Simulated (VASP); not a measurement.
# TiSb (P6_3/mmc) in VASP: further runs, part 2 of 2

VASP 6.6.1.

### Step 3. Single point, r2SCAN (biaxial strain in the a-b plane: -1.0 %)

The input, POSCAR:

```
TiSb
1.0
    4.0132432294      0.0000000000      0.0000000000
   -2.0066216147      3.4755705883      0.0000000000
    0.0000000000      0.0000000000      6.2268650745
Ti Sb
2 2
Direct
    0.0000000000      0.0000000000      0.0000000000
    0.0000000000      0.0000000000      0.5000000000
    0.3333333333      0.6666666667      0.2500000000
    0.6666666667      0.3333333333      0.7500000000
```

The input, INCAR.step1:

```
PREC     = Accurate       # precision mode
ENCUT    = 550            # plane-wave cutoff, eV
ISMEAR   = 0              # smearing method
SIGMA    = 0.1            # smearing width, eV
LREAL    = False          # projectors in reciprocal space
LASPH    = True           # aspherical terms in the spheres
NELM     = 120            # most SCF steps
NBANDS   = 25             # bands
GGA      = PE             # functional
ALGO     = Normal         # electronic algorithm
EDIFF    = 1E-5           # SCF threshold, eV
LWAVE    = True           # write WAVECAR
LCHARG   = False          # write CHGCAR
GGA_COMPAT= False
```

The input, INCAR.step2:

```
PREC     = Accurate       # precision mode
ENCUT    = 550            # plane-wave cutoff, eV
EDIFF    = 1E-6           # SCF threshold, eV
ISMEAR   = 0              # smearing method
SIGMA    = 0.1            # smearing width, eV
LREAL    = False          # projectors in reciprocal space
LASPH    = True           # aspherical terms in the spheres
NELM     = 120            # most SCF steps
ALGO     = Normal         # electronic algorithm
ISIF     = 2              # what is computed and relaxed
LWAVE    = False          # write WAVECAR
LCHARG   = False          # write CHGCAR
METAGGA  = R2SCAN         # meta-GGA
LMIXTAU  = True         
NBANDS   = 25             # bands
ISTART   = 1            
GGA_COMPAT= False
```

The input, KPOINTS:

```
Automatic mesh
0
Gamma
  12 12 8
```

Potentials or basis: VASP PAW PBE potentials, release 64 (Ti_sv, Sb).

The run is started by

```console
cat potpaw_PBE.64/Ti_sv/POTCAR potpaw_PBE.64/Sb/POTCAR > POTCAR
cp INCAR.step1 INCAR
mpirun -np 1 vasp_std > vasp.out
cp INCAR.step2 INCAR
mpirun -np 1 vasp_std > vasp.out
```

OUTCAR:

```text
PREC = Accurate
   ENCUT = 550
   EDIFF = 1E-6
   ISMEAR = 0
   LREAL = False
   LASPH = True
   NELM = 120
   ISIF = 2
   METAGGA = R2SCAN
   ISTART = 1

 ion  position               nearest neighbor table
   1  0.000  0.000  0.000-   3 2.79   4 2.79   4 2.79   3 2.79   4 2.79   3 2.79
   2  0.000  0.000  0.500-   3 2.79   4 2.79   4 2.79   3 2.79   4 2.79   3 2.79
   3  0.333  0.667  0.250-   1 2.79   2 2.79   1 2.79   2 2.79   1 2.79   2 2.79
   4  0.667  0.333  0.750-   1 2.79   2 2.79   1 2.79   2 2.79   1 2.79   2 2.79

  LATTYP: Found a hexagonal cell.
 ALAT       =     4.0132432294
 C/A-ratio  =     1.5515792885

  Lattice vectors:

 A1 = (   4.0132432294,   0.0000000000,   0.0000000000)
 A2 = (  -2.0066216147,   3.4755705883,   0.0000000000)
 A3 = (   0.0000000000,   0.0000000000,   6.2268650745)

Analysis of symmetry for initial positions (statically):
=====================================================================
 Subroutine PRICEL returns:
 Original cell was already a primitive cell.

 Routine SETGRP: Setting up the symmetry group for a
 hexagonal supercell.

 Subroutine GETGRP returns: Found 24 space group operations
 (whereof 12 operations were pure point group operations)
 out of a pool of 24 trial point group operations.

The static configuration has the point symmetry D_3d.
 The point group associated with its full space group is D_6h.

Analysis of symmetry for dynamics (positions and initial velocities):
=====================================================================
 Subroutine PRICEL returns:
 Original cell was already a primitive cell.

 Routine SETGRP: Setting up the symmetry group for a
 hexagonal supercell.

 Subroutine GETGRP returns: Found 24 space group operations
 (whereof 12 operations were pure point group operations)
 out of a pool of 24 trial point group operations.

The dynamic configuration has the point symmetry D_3d.
 The point group associated with its full space group is D_6h.

 Subroutine INISYM returns: Found 24 space group operations
 (whereof 12 operations are pure point group operations),
 and found     1 'primitive' translations

----------------------------------------------------------------------------------------

                                     Primitive cell

  volume of cell :      86.8542

  direct lattice vectors                    reciprocal lattice vectors
     4.013243229  0.000000000  0.000000000     0.249175029  0.143861270  0.000000000
    -2.006621615  3.475570588  0.000000000     0.000000000  0.287722541  0.000000000
     0.000000000  0.000000000  6.226865075     0.000000000  0.000000000  0.160594455

  length of vectors
     4.013243229  4.013243229  6.226865075     0.287722541  0.287722541  0.160594455

  position of ions in fractional coordinates (direct lattice)
     0.000000000  0.000000000  0.000000000
     0.000000000  0.000000000  0.500000000
     0.333333333  0.666666667  0.250000000
     0.666666667  0.333333333  0.750000000

  ion indices of the primitive-cell ions
   primitive index   ion index
                 1           1
                 2           2
                 3           3
[... 23 lines left out ...]
 Subroutine IBZKPT returns following result:
 ===========================================

 Found     95 irreducible k-points:

 Following reciprocal coordinates:
            Coordinates               Weight
  0.000000  0.000000  0.000000      1.000000
  0.083333 -0.000000  0.000000      6.000000
  0.166667 -0.000000  0.000000      6.000000
  0.250000 -0.000000  0.000000      6.000000
  0.333333 -0.000000  0.000000      6.000000
  0.416667 -0.000000  0.000000      6.000000
[... 16 lines left out ...]
  0.250000 -0.000000  0.125000     12.000000
  0.333333 -0.000000  0.125000     12.000000
 [... further k-points ...]
   k-points           NKPTS =     95   k-points in BZ     NKDIM =     95   number of bands    NBANDS=     25
   number of dos      NEDOS =    301   number of ions     NIONS =      4
   total plane-waves  NPLWV =  49152
   dimension x,y,z NGX =    32 NGY =   32 NGZ =   48
   dimension x,y,z NGXF=    64 NGYF=   64 NGZF=   96
   ions per type =               2   2
   NGX,Y,Z   is equivalent  to a cutoff of  13.26, 13.26, 12.82 a.u.
   NGXF,Y,Z  is equivalent  to a cutoff of  26.51, 26.51, 25.63 a.u.
 SYSTEM =  unknown system
   PREC   = accura    normal or accurate (medium, high low for compatibility)
   ISTART =      1    job   : 0-new  1-cont  2-samecut
   ICHARG =      0    charge: 1-file 2-atom 10-const
   ISPIN  =      1    spin polarized calculation?
   LNONCOLLINEAR =      F non collinear calculations
   LSORBIT =      F    spin-orbit coupling
   LASPH  =      T    aspherical Exc in radial PAW
   ENCUT  =  550.0 eV  40.42 Ry    6.36 a.u.   7.67  7.67 11.91*2*pi/ulx,y,z
   NELM   =    120;   NELMIN=  2; NELMDL=  0     # of ELM steps
   EDIFF  = 0.1E-05   stopping-criterion for ELM
   LREAL  =      F    real-space projection
   EDIFFG = 0.1E-04   stopping-criterion for IOM
   NSW    =      0    number of steps for IOM
   IBRION =     -1    ionic relax: 0-MD 1-quasi-New 2-CG
   NFREE  =      0    steps in history (QN), initial steepest desc. (CG)
   ISIF   =      2    stress and relaxation
   ISYM   =      2    0-nonsym 1-usesym 2-fastsym
   POTIM  = 0.5000    time-step for ionic-motion
   TEBEG  =    0.0;   TEEND  =   0.0 temperature during run
   PSTRESS=    0.0 pullay stress
   NELECT =      34.0000    total number of electrons
   NUPDOWN=      -1.0000    fix difference up-down
   EMIN   =  10.00;   EMAX   =-10.00  energy-range for DOS
   EFERMI =   0.00;   METHOD = LEGACY
   ISMEAR =     0;   SIGMA  =   0.10  broadening in eV -4-tet -1-fermi 0-gaus
   EFERMI_NEDOS =   21; number of points for ismear=-14 and -15
   IALGO  =     38    algorithm
   IMIX   =      4    mixing-type and parameters
     AMIX     =   0.40;   BMIX     =  1.00
     AMIX_MAG =   1.60;   BMIX_MAG =  1.00
  volume/ion in A,a.u.               =      21.71       146.53
  Fermi-wavevector in a.u.,A,eV,Ry     =   1.197579  2.263096 19.513409  1.434195
  Thomas-Fermi vector in A             =   2.333490
   LORBIT       =      0    0 simple, 1 ext, 2 COOP (PROOUT), +10 PAW based schemes
   METAGGA = R2SCAN    functional components
   LHFCALC =     F    Hartree Fock is set to
   AEXX    =    0.0000 exact exchange contribution
   IVDW    =     0    specifies the selected vdW correction
   LEPSILON=     F    determine dielectric tensor
   LRPA    =     F    only Hartree local field effects (RPA)
 non-spin polarized calculation
 Gauss-broadening in eV      SIGMA  =   0.10
  energy-cutoff  :      550.00
  volume of cell :       86.85
 maximum number of plane-waves:      2580
 NGX is ok and might be reduce to    32
   NGX = 15   NGY = 15   NGZ = 23

 number of electron      34.0000007 magnetization

 Free energy of the ion-electron system (eV)
  ---------------------------------------------------
  ext. energy  EPLUGINS =         0.00000000
  ---------------------------------------------------
  free energy    TOTEN  =       -79.57443396 eV

  energy without entropy =      -79.55895771  energy(sigma->0) =      -79.56669584

 E-fermi :   8.7399     XC(G=0): -11.3291

 val. band max:        8.7383803390   @ k =   0.2500   0.1667   0.5000
 cond. band min:       8.7521495676   @ k =   0.0833   0.0833   0.3750
 fundamental gap:      0.0137692286
 Fermi energy:         8.7398748215

 k-point     1 :       0.0000    0.0000    0.0000
  band No.  band energies     occupation
      1     -51.1278      2.00000
      2     -51.1083      2.00000
      3     -26.4386      2.00000
      4     -26.4386      2.00000
      5     -26.4162      2.00000
      6     -26.4162      2.00000
[... 661 lines left out ...]
     24      11.4202      0.00000
     25      12.4694      0.00000

 [... further k-points ...]

------------------------ aborting loop because EDIFF is reached ----------------------------------------

  FORCE on cell =-STRESS in cart. coord.  units (eV):
  Direction    XX          YY          ZZ          XY          YZ          ZX
  --------------------------------------------------------------------------------------
  -------------------------------------------------------------------------------------
  Total        0.9606587      0.9606587      0.5607935      0.0000000      0.0000000     -0.0000000
  in kB       17.7210179     17.7210179     10.3448095      0.0000000      0.0000000     -0.0000000
  external PRESSURE =      15.2622817 kB  Pullay stress =       0.0000000 kB

 VOLUME and BASIS-vectors are now :
 -----------------------------------------------------------------------------
  energy-cutoff  :      550.00
  volume of cell :       86.85
      direct lattice vectors                 reciprocal lattice vectors
     4.013243229  0.000000000  0.000000000     0.249175029  0.143861270  0.000000000
    -2.006621615  3.475570588  0.000000000     0.000000000  0.287722541  0.000000000
     0.000000000  0.000000000  6.226865075     0.000000000  0.000000000  0.160594455

 POSITION                                       TOTAL-FORCE (eV/Angst)
 -----------------------------------------------------------------------------------
      0.00000      0.00000      0.00000         0.000000      0.000000     -0.000000
      0.00000      0.00000      3.11343         0.000000      0.000000     -0.000000
     -0.00000      2.31705      1.55672         0.000000     -0.000000     -0.000000
      2.00662      1.15852      4.67015        -0.000000      0.000000      0.000000
 -----------------------------------------------------------------------------------
    total drift:                                0.000000     -0.000000      0.000000

  FREE ENERGIE OF THE ION-ELECTRON SYSTEM (eV)
  ---------------------------------------------------
  free  energy   TOTEN  =       -79.5744339610 eV

  energy  without entropy=      -79.5589577098  energy(sigma->0) =      -79.56669584
```

Run time: 18 min. Hardware: 1 thread of Oxide Virtual Turin-like, shared host; peak memory 0.33 GiB.

What came out:

| Quantity | Value |
| --- | --- |
| Free energy | -79.5744 eV |
| Pressure | 1.5 GPa |
| Band gap on the k mesh | zero (bands 17 and 18 overlap by 0.56 eV) |

Caveat: the cell differs from its parent crystal (biaxial strain in the a-b plane: -1.0 %); the PAW data sets were made with another functional, which shifts forces and pressure a little; spin-orbit coupling is left out, which moves the levels of the heavy elements.
